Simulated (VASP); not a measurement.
# Which magnetic order does EuCd2As2 take?

Wanted: the lowest of several collinear orders of EuCd2As2. The start is a computed cell from the Materials Project.

Method: PBE, DFT+U (Eu f 6 eV), spin-polarised, from parallel moments; plane waves and PAW (Eu, Cd, As), in the first sound run; inputs show where later runs differ, in VASP 6.6.1.

**1. Set-up**

It takes space group P-3m1 (No. 164, trigonal). Conventional cell: a = 4.470 Å, b = 4.470 Å, c = 7.278 Å, α = 90.00°, β = 90.00°, γ = 120.00°. Eu has 6 As at 3.13 Å nearest. Nearest to Cd lie 4 As at 2.73 to 2.84 Å. As has 4 Cd at 2.73 to 2.84 Å and 3 Eu at 3.13 Å nearest. Farther neighbours are not listed.

**2. Magnetic order, 5 atoms, start order ferro**

Each run starts from other signs of the moments at the same geometry and cutoff; gentle mixing helps it keep them. Any wave vector in a name is a fraction of the reciprocal vectors of the first cell as typed.

File INCAR:

```
SYSTEM = EuCd2As2
PREC = Accurate
ENCUT = 420
EDIFF = 1E-06
NELM = 150
ISMEAR = -1
SIGMA = 0.15
LREAL = .FALSE.
ALGO = Normal
GGA = PE
NBANDS = 33
ISPIN = 2
MAGMOM = 7 0 0 0 0
LDAU = .TRUE.
LDAUTYPE = 2
LDAUL = 3 -1 -1
LDAUU = 6 0 0
LDAUJ = 0 0 0
LDAUPRINT = 1
LASPH = .TRUE.
LMAXMIX = 6
AMIX = 0.2
BMIX = 1E-04
AMIX_MAG = 0.8
BMIX_MAG = 1E-04
LORBIT = 11
LWAVE = .FALSE.
LCHARG = .TRUE.
KPAR = 4
```

File POSCAR:

```
EuCd2As2
1.0
    4.4703698436      0.0000000000      0.0000000000
   -2.2351849218      3.8714538489      0.0000000000
    0.0000000000      0.0000000000      7.2775669900
Eu Cd As
1 2 2
Direct
    0.0000000000      0.0000000000      0.0000000000
    0.6666666700      0.3333333300      0.3652425000
    0.3333333300      0.6666666700      0.6347575000
    0.6666666700      0.3333333300      0.7557379500
    0.3333333300      0.6666666700      0.2442620500
```

File KPOINTS:

```
Automatic mesh
0
Gamma
12 12 6
0 0 0
```

The projector-augmented-wave data sets are Eu, Cd and As (PBE family, release 64).

Launch:

```bash
mpirun -np 4 vasp_std
```

The program printed:

```text
[banner, memory and clock lines left out]
running    4 mpi-ranks, on    1 nodes
 distrk:  each k-point on    1 cores,    4 groups
 distr:  one band on    1 cores,    1 groups

 POSCAR found type information on POSCAR EuCdAs
 POSCAR found :  3 types and       5 ions
 LDA part: xc-table for (Slater+PW92), standard interpolation
 POSCAR, INCAR and KPOINTS ok, starting setup
 FFT: planning ... GRIDC
 FFT: planning ... GRID_SOFT
 FFT: planning ... GRID
 WAVECAR not read
 entering main loop
       N       E                     dE             d eps       ncg     rms          rms(c)
DAV:   1     0.339067291416E+03    0.33907E+03   -0.19713E+04 18657   0.434E+03
DAV:   2     0.284102506283E+02   -0.31066E+03   -0.28035E+03 18722   0.520E+02
DAV:   3    -0.159244076321E+02   -0.44335E+02   -0.43308E+02 18452   0.151E+02
DAV:   4    -0.198884283607E+02   -0.39640E+01   -0.39408E+01 24768   0.374E+01
DAV:   5    -0.201494610108E+02   -0.26103E+00   -0.26054E+00 24541   0.931E+00    0.334E+01
DAV:   6    -0.247662282515E+02   -0.46168E+01   -0.47183E+00 21628   0.204E+01    0.181E+01
DAV:   7    -0.247264556502E+02    0.39773E-01   -0.23394E+00 21716   0.317E+01    0.130E+01
DAV:   8    -0.247174768178E+02    0.89788E-02   -0.42162E-01 23336   0.953E+00    0.977E+00
DAV:   9    -0.247169673344E+02    0.50948E-03   -0.74457E-02 22571   0.184E+00    0.571E+00
DAV:  10    -0.247238478424E+02   -0.68805E-02   -0.27280E-02 20311   0.200E+00    0.369E+00
DAV:  11    -0.247240620709E+02   -0.21423E-03   -0.16366E-02 20470   0.219E+00    0.117E+00
DAV:  12    -0.247229408929E+02    0.11212E-02   -0.36477E-03 23384   0.688E-01    0.808E-01
DAV:  13    -0.247228167306E+02    0.12416E-03   -0.66720E-04 18310   0.211E-01    0.495E-01
DAV:  14    -0.247227633899E+02    0.53341E-04   -0.22105E-04 23872   0.881E-02    0.412E-01
DAV:  15    -0.247227375417E+02    0.25848E-04   -0.10093E-04 18174   0.673E-02    0.190E-01
DAV:  16    -0.247227399774E+02   -0.24357E-05   -0.37456E-05 20575   0.836E-02    0.627E-02
DAV:  17    -0.247227397443E+02    0.23305E-06   -0.52113E-06 16464   0.145E-02
   1 F= -.24722740E+02 E0= -.24715425E+02  d E =-.146304E-01  mag=     6.9931
```

Elapsed: 2.4 min, on 4 MPI ranks of Intel Xeon Platinum 8559C (Emerald Rapids), shared host; peak memory 2.5 GiB.

Lines that name or quote the potential files are left out of all logs, and their timing lines are given in words.

From OUTCAR (step 2):

```text
ion  position               nearest neighbor table
   1  0.000  0.000  0.000-   4 3.13   5 3.13   4 3.13   5 3.13   4 3.13   5 3.13
   2  0.667  0.333  0.365-   5 2.73   5 2.73   5 2.73   4 2.84   3 3.24   3 3.24   3 3.24
   3  0.333  0.667  0.635-   4 2.73   4 2.73   4 2.73   5 2.84   2 3.24   2 3.24   2 3.24
   4  0.667  0.333  0.756-   3 2.73   3 2.73   3 2.73   2 2.84   1 3.13   1 3.13   1 3.13
   5  0.333  0.667  0.244-   2 2.73   2 2.73   2 2.73   3 2.84   1 3.13   1 3.13   1 3.13

  LATTYP: Found a hexagonal cell.
 ALAT       =     4.4703698436
 C/A-ratio  =     1.6279563536

 Subroutine GETGRP returns: Found 12 space group operations
 (whereof 12 operations were pure point group operations)

The static configuration has the point symmetry D_3d.

 Found    100 irreducible k-points:

   k-points           NKPTS =    100   k-points in BZ     NKDIM =    100   number of bands    NBANDS=     33

   dimension x,y,z NGX =    30 NGY =   30 NGZ =   50
   dimension x,y,z NGXF=    60 NGYF=   60 NGZF=  100

   ENCUT  =  420.0 eV  30.87 Ry    5.56 a.u.   7.47  7.47 12.16*2*pi/ulx,y,z

   NELECT =      51.0000    total number of electrons

 k-points in reciprocal lattice and weights: Automatic mesh
   0.00000000  0.00000000  0.00000000       0.001
   0.08333333  0.00000000  0.00000000       0.007
   0.16666667  0.00000000  0.00000000       0.007
   0.25000000  0.00000000  0.00000000       0.007
   0.33333333  0.00000000  0.00000000       0.007
   0.41666667  0.00000000  0.00000000       0.007
   0.50000000  0.00000000  0.00000000       0.003
   0.08333333  0.08333333  0.00000000       0.007
   0.16666667  0.08333333  0.00000000       0.014
[...]
0.33333333  0.25000000  0.50000000       0.014
   0.33333333  0.33333333  0.50000000       0.002

atom =   1  type =  1  l = 3

 onsite density matrix

spin component  1

  0.9737 -0.0000  0.0000 -0.0016  0.0000 -0.0000 -0.0000
 -0.0000  0.9746  0.0000  0.0000  0.0022  0.0000  0.0000
  0.0000  0.0000  0.9756  0.0000 -0.0000  0.0022 -0.0000
 -0.0016  0.0000  0.0000  0.9773  0.0000  0.0000  0.0000
  0.0000  0.0022 -0.0000  0.0000  0.9756  0.0000  0.0000
 -0.0000  0.0000  0.0022  0.0000  0.0000  0.9746 -0.0000
 -0.0000  0.0000 -0.0000  0.0000  0.0000 -0.0000  0.9777

spin component  2

  0.0012 -0.0000  0.0000  0.0009  0.0000  0.0000 -0.0000
 -0.0000  0.0019  0.0000 -0.0000 -0.0002  0.0000 -0.0000
  0.0000  0.0000  0.0008  0.0000  0.0000 -0.0002  0.0000
  0.0009 -0.0000  0.0000  0.0009  0.0000  0.0000 -0.0000
  0.0000 -0.0002  0.0000  0.0000  0.0008 -0.0000  0.0000
  0.0000  0.0000 -0.0002  0.0000 -0.0000  0.0019 -0.0000
 -0.0000 -0.0000  0.0000 -0.0000  0.0000 -0.0000  0.0007

 occupancies and eigenvectors

  o =  0.0001  v =  0.0000  0.0000  0.0000  0.0000  0.0000  0.0000  0.0000 -0.6523 -0.0000  0.0000  0.7580 -0.0000 -0.0000  0.0000      0.0000  0.0000  0.0000  0.0000  0.0000  0.0000  0.0000  0.0000  0.0000  0.0000  0.0000  0.0000  0.0000  0.0000
  o =  0.0007  v =  0.0000  0.0000  0.0000  0.0000  0.0000  0.0000  0.0000 -0.0000 -0.0000 -0.0000 -0.0000 -0.0000 -0.0000  1.0000      0.0000  0.0000  0.0000  0.0000  0.0000  0.0000  0.0000  0.0000  0.0000  0.0000  0.0000  0.0000  0.0000  0.0000
  o =  0.0008  v =  0.0000  0.0000  0.0000  0.0000  0.0000  0.0000  0.0000 -0.0000 -0.2128  0.0001 -0.0000 -0.9771  0.0000 -0.0000      0.0000  0.0000  0.0000  0.0000  0.0000  0.0000  0.0000  0.0000  0.0000  0.0000  0.0000  0.0000  0.0000  0.0000
  o =  0.0008  v =  0.0000  0.0000  0.0000  0.0000  0.0000  0.0000  0.0000  0.0000 -0.0000 -0.9771  0.0000 -0.0001 -0.2128 -0.0000      0.0000  0.0000  0.0000  0.0000  0.0000  0.0000  0.0000  0.0000  0.0000  0.0000  0.0000  0.0000  0.0000  0.0000
  o =  0.0020  v =  0.0000  0.0000  0.0000  0.0000  0.0000  0.0000  0.0000 -0.0000 -0.9771 -0.0009 -0.0000  0.2128  0.0040  0.0000      0.0000  0.0000  0.0000  0.0000  0.0000  0.0000  0.0000  0.0000  0.0000  0.0000  0.0000  0.0000  0.0000  0.0000
  o =  0.0020  v =  0.0000  0.0000  0.0000  0.0000  0.0000  0.0000  0.0000  0.0000 -0.0040  0.2128  0.0000  0.0009 -0.9771  0.0000      0.0000  0.0000  0.0000  0.0000  0.0000  0.0000  0.0000  0.0000  0.0000  0.0000  0.0000  0.0000  0.0000  0.0000
  o =  0.0020  v =  0.0000  0.0000  0.0000  0.0000  0.0000  0.0000  0.0000  0.7580 -0.0000 -0.0000  0.6523  0.0000  0.0000  0.0000      0.0000  0.0000  0.0000  0.0000  0.0000  0.0000  0.0000  0.0000  0.0000  0.0000  0.0000  0.0000  0.0000  0.0000
  o =  0.9728  v =  0.0000 -0.7797  0.0000  0.0000  0.6262 -0.0000 -0.0000  0.0000  0.0000  0.0000  0.0000  0.0000  0.0000  0.0000      0.0000  0.0000  0.0000  0.0000  0.0000  0.0000  0.0000  0.0000  0.0000  0.0000  0.0000  0.0000  0.0000  0.0000
  o =  0.9728  v = -0.0000  0.0000  0.6262  0.0000 -0.0000 -0.7797  0.0000  0.0000  0.0000  0.0000  0.0000  0.0000  0.0000  0.0000      0.0000  0.0000  0.0000  0.0000  0.0000  0.0000  0.0000  0.0000  0.0000  0.0000  0.0000  0.0000  0.0000  0.0000
  o =  0.9731  v =  0.9359  0.0000 -0.0000  0.3522 -0.0000 -0.0000  0.0000  0.0000  0.0000  0.0000  0.0000  0.0000  0.0000  0.0000      0.0000  0.0000  0.0000  0.0000  0.0000  0.0000  0.0000  0.0000  0.0000  0.0000  0.0000  0.0000  0.0000  0.0000
  o =  0.9773  v = -0.0000 -0.6262 -0.0000  0.0000 -0.7797 -0.0000  0.0000  0.0000  0.0000  0.0000  0.0000  0.0000  0.0000  0.0000      0.0000  0.0000  0.0000  0.0000  0.0000  0.0000  0.0000  0.0000  0.0000  0.0000  0.0000  0.0000  0.0000  0.0000
  o =  0.9773  v = -0.0000  0.0000 -0.7797  0.0000  0.0000 -0.6262 -0.0000  0.0000  0.0000  0.0000  0.0000  0.0000  0.0000  0.0000      0.0000  0.0000  0.0000  0.0000  0.0000  0.0000  0.0000  0.0000  0.0000  0.0000  0.0000  0.0000  0.0000  0.0000
  o =  0.9777  v =  0.0000  0.0000 -0.0000 -0.0000  0.0000 -0.0000  1.0000  0.0000  0.0000  0.0000  0.0000  0.0000  0.0000  0.0000      0.0000  0.0000  0.0000  0.0000  0.0000  0.0000  0.0000  0.0000  0.0000  0.0000  0.0000  0.0000  0.0000  0.0000
  o =  0.9779  v =  0.3522 -0.0000 -0.0000 -0.9359 -0.0000 -0.0000 -0.0000  0.0000  0.0000  0.0000  0.0000  0.0000  0.0000  0.0000      0.0000  0.0000  0.0000  0.0000  0.0000  0.0000  0.0000  0.0000  0.0000  0.0000  0.0000  0.0000  0.0000  0.0000

 average (electrostatic) potential at core
       1 -37.9023       2 -38.9890       3 -38.9890       4 -51.1163       5 -51.1163

 E-fermi :   3.3424

 spin component 1
 k-point     1 :       0.0000    0.0000    0.0000
  band No.  band energies     occupation
    ...
     26       1.9537      0.99990
     27       3.1253      0.80958
     28       3.1556      0.77647
     29       3.2252      0.68592
     30       3.2252      0.68592
     31       3.6315      0.12706
     32       5.0652      0.00001
     33       5.3572      0.00000

 k-point     2 :       0.0833    0.0000    0.0000
  band No.  band energies     occupation
    ...
     25       1.9143      0.99993
     26       1.9626      0.99990
     27       2.4387      0.99759
     28       3.0522      0.87374
     29       3.1499      0.78307
     30       3.7134      0.07774
     31       3.9294      0.01958
     32       5.1515      0.00001
     33       5.6116      0.00000

 k-point     3 :       0.1667    0.0000    0.0000
  band No.  band energies     occupation
    ...
     25       1.9151      0.99993
     26       1.9828      0.99988
     27       2.0867      0.99977
     28       2.6998      0.98640
     29       2.7729      0.97805
     30       4.1433      0.00478
     31       4.4628      0.00057
     32       5.3726      0.00000
     33       6.2440      0.00000

 k-point     4 :       0.2500    0.0000    0.0000
  band No.  band energies     occupation
    ...
     25       1.9165      0.99993
     26       1.9870      0.99988
     27       1.9920      0.99988
     28       2.3535      0.99863
     29       2.3684      0.99849
     30       4.2726      0.00202
     31       4.6637      0.00015
     32       6.0050      0.00000
     33       6.3491      0.00000

 k-point     5 :       0.3333    0.0000    0.0000
  band No.  band energies     occupation
    ...
     25       1.9189      0.99992
     26       1.9429      0.99991
     27       1.9745      0.99989
     28       2.0913      0.99976
     29       2.1612      0.99962
     30       4.0421      0.00933
     31       5.0202      0.00001
     32       6.2868      0.00000
     33       6.6798      0.00000

 k-point     6 :       0.4167    0.0000    0.0000
  band No.  band energies     occupation
    ...
     25       1.9162      0.99993
     26       1.9284      0.99992
     27       1.9370      0.99991
     28       2.0018      0.99987
     29       2.0910      0.99976
     30       3.8582      0.03111
     31       5.3232      0.00000
     32       5.9106      0.00000
     33       7.1276      0.00000

  Total        1.1720358      1.1720358      1.3226205      0.0000000      0.0000000      0.0000000
  in kB       14.9089719     14.9089719     16.8244963      0.0000000      0.0000000      0.0000000
  external PRESSURE =      15.5474800 kB  Pullay stress =       0.0000000 kB

  energy-cutoff  :      420.00
  volume of cell :      125.95
      direct lattice vectors                 reciprocal lattice vectors
     4.470369844  0.000000000  0.000000000     0.223695138  0.129150448  0.000000000
    -2.235184922  3.871453849  0.000000000     0.000000000  0.258300897  0.000000000
     0.000000000  0.000000000  7.277566990     0.000000000  0.000000000  0.137408560

 POSITION                                       TOTAL-FORCE (eV/Angst)
 -----------------------------------------------------------------------------------
      0.00000      0.00000      0.00000        -0.000000      0.000000      0.000000
      2.23518      1.29048      2.65808         0.000000     -0.000000      0.004148
     -0.00000      2.58097      4.61949        -0.000000      0.000000     -0.004148
      2.23518      1.29048      5.49993        -0.000000     -0.000000      0.050228
     -0.00000      2.58097      1.77763        -0.000000      0.000000     -0.050228
 -----------------------------------------------------------------------------------
    total drift:                                0.000000      0.000000     -0.000000

  FREE ENERGIE OF THE ION-ELECTRON SYSTEM (eV)
  ---------------------------------------------------
  free  energy   TOTEN  =       -24.7227397443 eV

  energy  without entropy=      -24.7081093543  energy(sigma->0) =      -24.71542455

 total charge
# of ion       s       p       d       f       tot
--------------------------------------------------
    1        2.031   5.767   0.266   6.829  14.894
    2        0.468   0.324   9.520   0.000  10.312
    3        0.468   0.324   9.520   0.000  10.312
    4        1.219   1.557   0.017   0.000   2.793
    5        1.219   1.557   0.017   0.000   2.793
--------------------------------------------------
tot          5.406   9.528  19.341   6.829  41.104

 magnetization (x)
# of ion       s       p       d       f       tot
--------------------------------------------------
    1       -0.014  -0.117   0.050   6.814   6.733
    2       -0.002  -0.003  -0.001   0.000  -0.005
    3       -0.002  -0.003  -0.001   0.000  -0.005
    4       -0.003  -0.021   0.001   0.000  -0.023
    5       -0.003  -0.021   0.001   0.000  -0.023
--------------------------------------------------
tot         -0.024  -0.165   0.051   6.814   6.676

[... 6 further parts left out ...]
```

The cell holds one magnetic atom, so no antiferromagnetic order fits into it.

This step gave:

| Property | Result |
| --- | --- |
| electronic cycles | 17 |
| electrons | 51 |
| free energy (TOTEN) | -24.72 eV |
| energy at zero smearing | -24.72 eV |
| Fermi energy | 3.342 eV |
| moment of the cell, from the last line of the log | 6.993 μB |
| metallic | yes |

Spin moment in the PAW sphere by atom:

```csv
atom,spin moment in the PAW sphere (μB)
Eu1,6.73
Cd2,-0.01
Cd3,-0.01
As4,-0.02
As5,-0.02
```

Force by atom:

```csv
atom,x (eV/Å),y (eV/Å),z (eV/Å),size
Eu1,0.0000,0.0000,0.0000,0.0000
Cd2,0.0000,0.0000,0.0041,0.0041
Cd3,0.0000,0.0000,-0.0041,0.0041
As4,0.0000,0.0000,0.0502,0.0502
As5,0.0000,0.0000,-0.0502,0.0502
```

Spin density in the ac plane at fractional y = 0.333, with atoms of Cd and As within 0.2 Å of it.

Ten even steps from '0' (-0.89 × 1e-2 e/Å³) to '9' (2.61 × 1e-2 e/Å³), each cell a mean:
```
67876433222234
55665432111233
44444321000123
33333321000012
23332211122112
22222211232111
22222211222111
22222211122112
22222222222222
22222222222222
22222222222222
22222222222222
22222222222222
22222222222222
22222222222222
22222222222222
22222222222222
33333222222222
34443332222233
45654333222333
57875433323334
68986433222334
```
Columns run along a (4.5 Å), rows up along c (7.3 Å). Atoms in or near the plane, at fractional coordinates: Cd at (0.67, 0.37), As at (0.67, 0.76).

Valence density in the ac plane at fractional y = 0.333, with atoms of Cd and As within 0.2 Å of it. It is the smooth field of the valence electrons, not physical close to the nuclei.

Values in e/Å³, 22 rows by 14 columns, each cell a mean:
```
 0.1  0.1  0.2  0.1  0.1  0.1  0.1  0.1  0.1  0.1  0.1  0.1  0.1  0.1
 0.1  0.1  0.1  0.1  0.1  0.1  0.1  0.2  0.3  0.3  0.3  0.2  0.2  0.1
 0.1  0.1  0.1  0.1  0.1  0.1  0.2  0.4  0.5  0.5  0.5  0.4  0.3  0.2
 0.1  0.1  0.1  0.1  0.1  0.2  0.3  0.5  0.6  0.5  0.5  0.6  0.4  0.2
 0.1  0.1  0.1  0.1  0.1  0.2  0.4  0.6  0.3  0.0  0.2  0.6  0.5  0.3
 0.2  0.1  0.1  0.1  0.1  0.2  0.4  0.6  0.3 -0.1  0.1  0.5  0.5  0.3
 0.2  0.1  0.1  0.1  0.2  0.2  0.4  0.5  0.5  0.4  0.5  0.5  0.4  0.3
 0.1  0.1  0.2  0.2  0.1  0.2  0.3  0.4  0.5  0.5  0.5  0.4  0.3  0.2
 0.1  0.1  0.1  0.1  0.1  0.1  0.2  0.2  0.3  0.4  0.3  0.3  0.2  0.1
 0.1  0.1  0.1  0.1  0.1  0.1  0.1  0.2  0.2  0.3  0.2  0.2  0.1  0.1
 0.1  0.1  0.1  0.1  0.1  0.1  0.1  0.2  0.4  0.5  0.4  0.3  0.2  0.1
 0.1  0.1  0.1  0.1  0.1  0.1  0.2  0.6  1.4  2.0  1.6  0.7  0.3  0.1
 0.1  0.1  0.1  0.1  0.1  0.1  0.4  1.5  3.9  5.6  4.7  2.0  0.6  0.2
 0.1  0.1  0.1  0.1  0.1  0.2  0.6  2.2  6.0  8.7  7.1  3.1  0.9  0.2
 0.2  0.2  0.2  0.2  0.2  0.2  0.5  1.8  4.9  7.0  5.8  2.5  0.7  0.2
 0.2  0.2  0.2  0.2  0.2  0.2  0.3  0.8  2.1  3.0  2.5  1.1  0.4  0.2
 0.2  0.2  0.2  0.2  0.2  0.2  0.2  0.3  0.5  0.7  0.6  0.3  0.2  0.2
 0.2  0.2  0.2  0.2  0.2  0.1  0.1  0.1  0.2  0.2  0.2  0.1  0.1  0.1
 0.1  0.2  0.2  0.2  0.1  0.1  0.1  0.1  0.1  0.1  0.1  0.1  0.1  0.1
 0.1  0.1  0.2  0.1  0.1  0.1  0.1  0.0  0.0  0.0  0.0  0.0  0.1  0.1
 0.1  0.2  0.2  0.2  0.1  0.1  0.0  0.0  0.0  0.0  0.0  0.0  0.0  0.1
 0.1  0.2  0.2  0.2  0.1  0.1  0.1  0.1  0.1  0.1  0.1  0.1  0.1  0.1
```
Columns run along a (4.5 Å), rows up along c (7.3 Å). Atoms in or near the plane, at fractional coordinates: Cd at (0.67, 0.37), As at (0.67, 0.76).

The largest moment at the end is 6.73 μB, and the moments of the cell sum to 6.99 μB.

[end of part 1 of 3]

[Lines on the potential files, build, host, timing and source positions are cut from VASP's logs without a mark.]

[Logs are printed without paths, hosts, clocks, repeated set-up lines and the standing remarks that a program may print on its own settings, such as how far it seeks lower states.]

[Hosts, paths, dates, database ids (printed as entryN), source tags and the programs' standing remarks are cut or masked in the printed files.]

[Runs that stopped without an error message from VASP are left out.]

[In band tables of VASP the shares of atoms and orbitals are scaled to a sum of 1 inside the atoms' spheres.]
